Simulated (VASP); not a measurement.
Crystal: Ta2Sn.

```
Ta Sn
1.0
     3.52454    0.00000    0.00000
    -1.76227    3.05235    0.00000
     0.00000    0.00000    5.60407
Ta Sn
2 1
Direct
  0.66667 0.33333 0.75041
  0.33333 0.66667 0.24959
  0.00000 0.00000 0.00000
```

The cell comes from a database or a generator and needn't be the stable form of this composition.

The cell isn't the ideal one: C -> Sn, Nb -> Ta on all its sites, in the parent's cell.

- Program: VASP 6.6.1
- Task: relaxation of cell and atoms
- Functional: PBE
- Potentials or basis: VASP PAW PBE potentials, release 64 (Ta_pv, Sn_d)
- Cutoff: 600 eV
- k mesh: 6 × 6 × 4
- Occupations: gaussian, width 0.1 eV
- Spin: no spin polarisation

At the start: pressure 36.3 GPa; volume 20.10 Å³/atom.

Task: How do energy, volume and symmetry change on relaxing?

Result: Over 24 steps the energy falls by 1729.1 meV/atom and the volume is 20.59 Å³/atom (+2.4 %); space group P-3m1 (No. 164, to 0.05 Å).

Step by step:
```csv
step,energy change (eV),largest force (eV/Å),pressure (GPa),volume (Å³)
1,0.0000,7.8493,36.26,60.29
2,1.0115,1.3393,-21.94,109.25
3,-2.3722,2.5037,-12.80,76.86
4,-2.4330,2.8243,-9.99,74.66
5,-2.4421,3.0915,-7.69,73.14
6,-3.6699,3.1623,-3.56,66.73
7,1.4841,12.5612,72.72,49.75
8,-3.8258,3.2476,1.67,63.85
9,-3.8184,1.9047,22.71,56.51
10,-4.1497,2.2547,7.60,60.79
11,-4.1803,0.8446,12.94,58.96
12,-4.1933,1.3743,11.01,59.55
13,-4.3478,2.6789,6.89,61.69
14,-4.4173,1.1685,7.46,60.92
15,-4.7229,0.2002,-3.22,64.89
16,-4.7410,0.3557,-8.67,67.54
17,-4.9668,0.8035,-8.73,66.32
18,-5.0230,1.0968,-8.55,65.64
19,-5.1638,0.2232,1.96,60.91
20,-5.1660,0.3319,0.67,61.39
21,-5.1766,0.2348,0.57,61.45
22,-5.1869,0.0172,0.47,61.58
23,-5.1870,0.0475,-0.36,61.92
24,-5.1872,0.0183,0.02,61.77
```

Final structure:
```cif
data_structure
_symmetry_space_group_name_H-M 'P 1'
_symmetry_Int_Tables_number 1
_cell_length_a 3.2946
_cell_length_b 3.2946
_cell_length_c 6.5706
_cell_angle_alpha 90.000
_cell_angle_beta 90.000
_cell_angle_gamma 120.000
_cell_volume 61.77
loop_
_atom_site_label
_atom_site_type_symbol
_atom_site_fract_x
_atom_site_fract_y
_atom_site_fract_z
_atom_site_occupancy
Ta1 Ta 0.66667 0.33333 0.65065 1
Ta2 Ta 0.33333 0.66667 0.34935 1
Sn1 Sn 0.00000 0.00000 0.00000 1
```

Run time: the PBE cell relaxation behind this (3 atoms in its input) needed 5.9 min (wall time) on one MPI rank of Intel Xeon 6975P-C (Granite Rapids). Launch command: `mpirun -np 1 vasp_std > vasp.out`. The host was shared with other jobs.
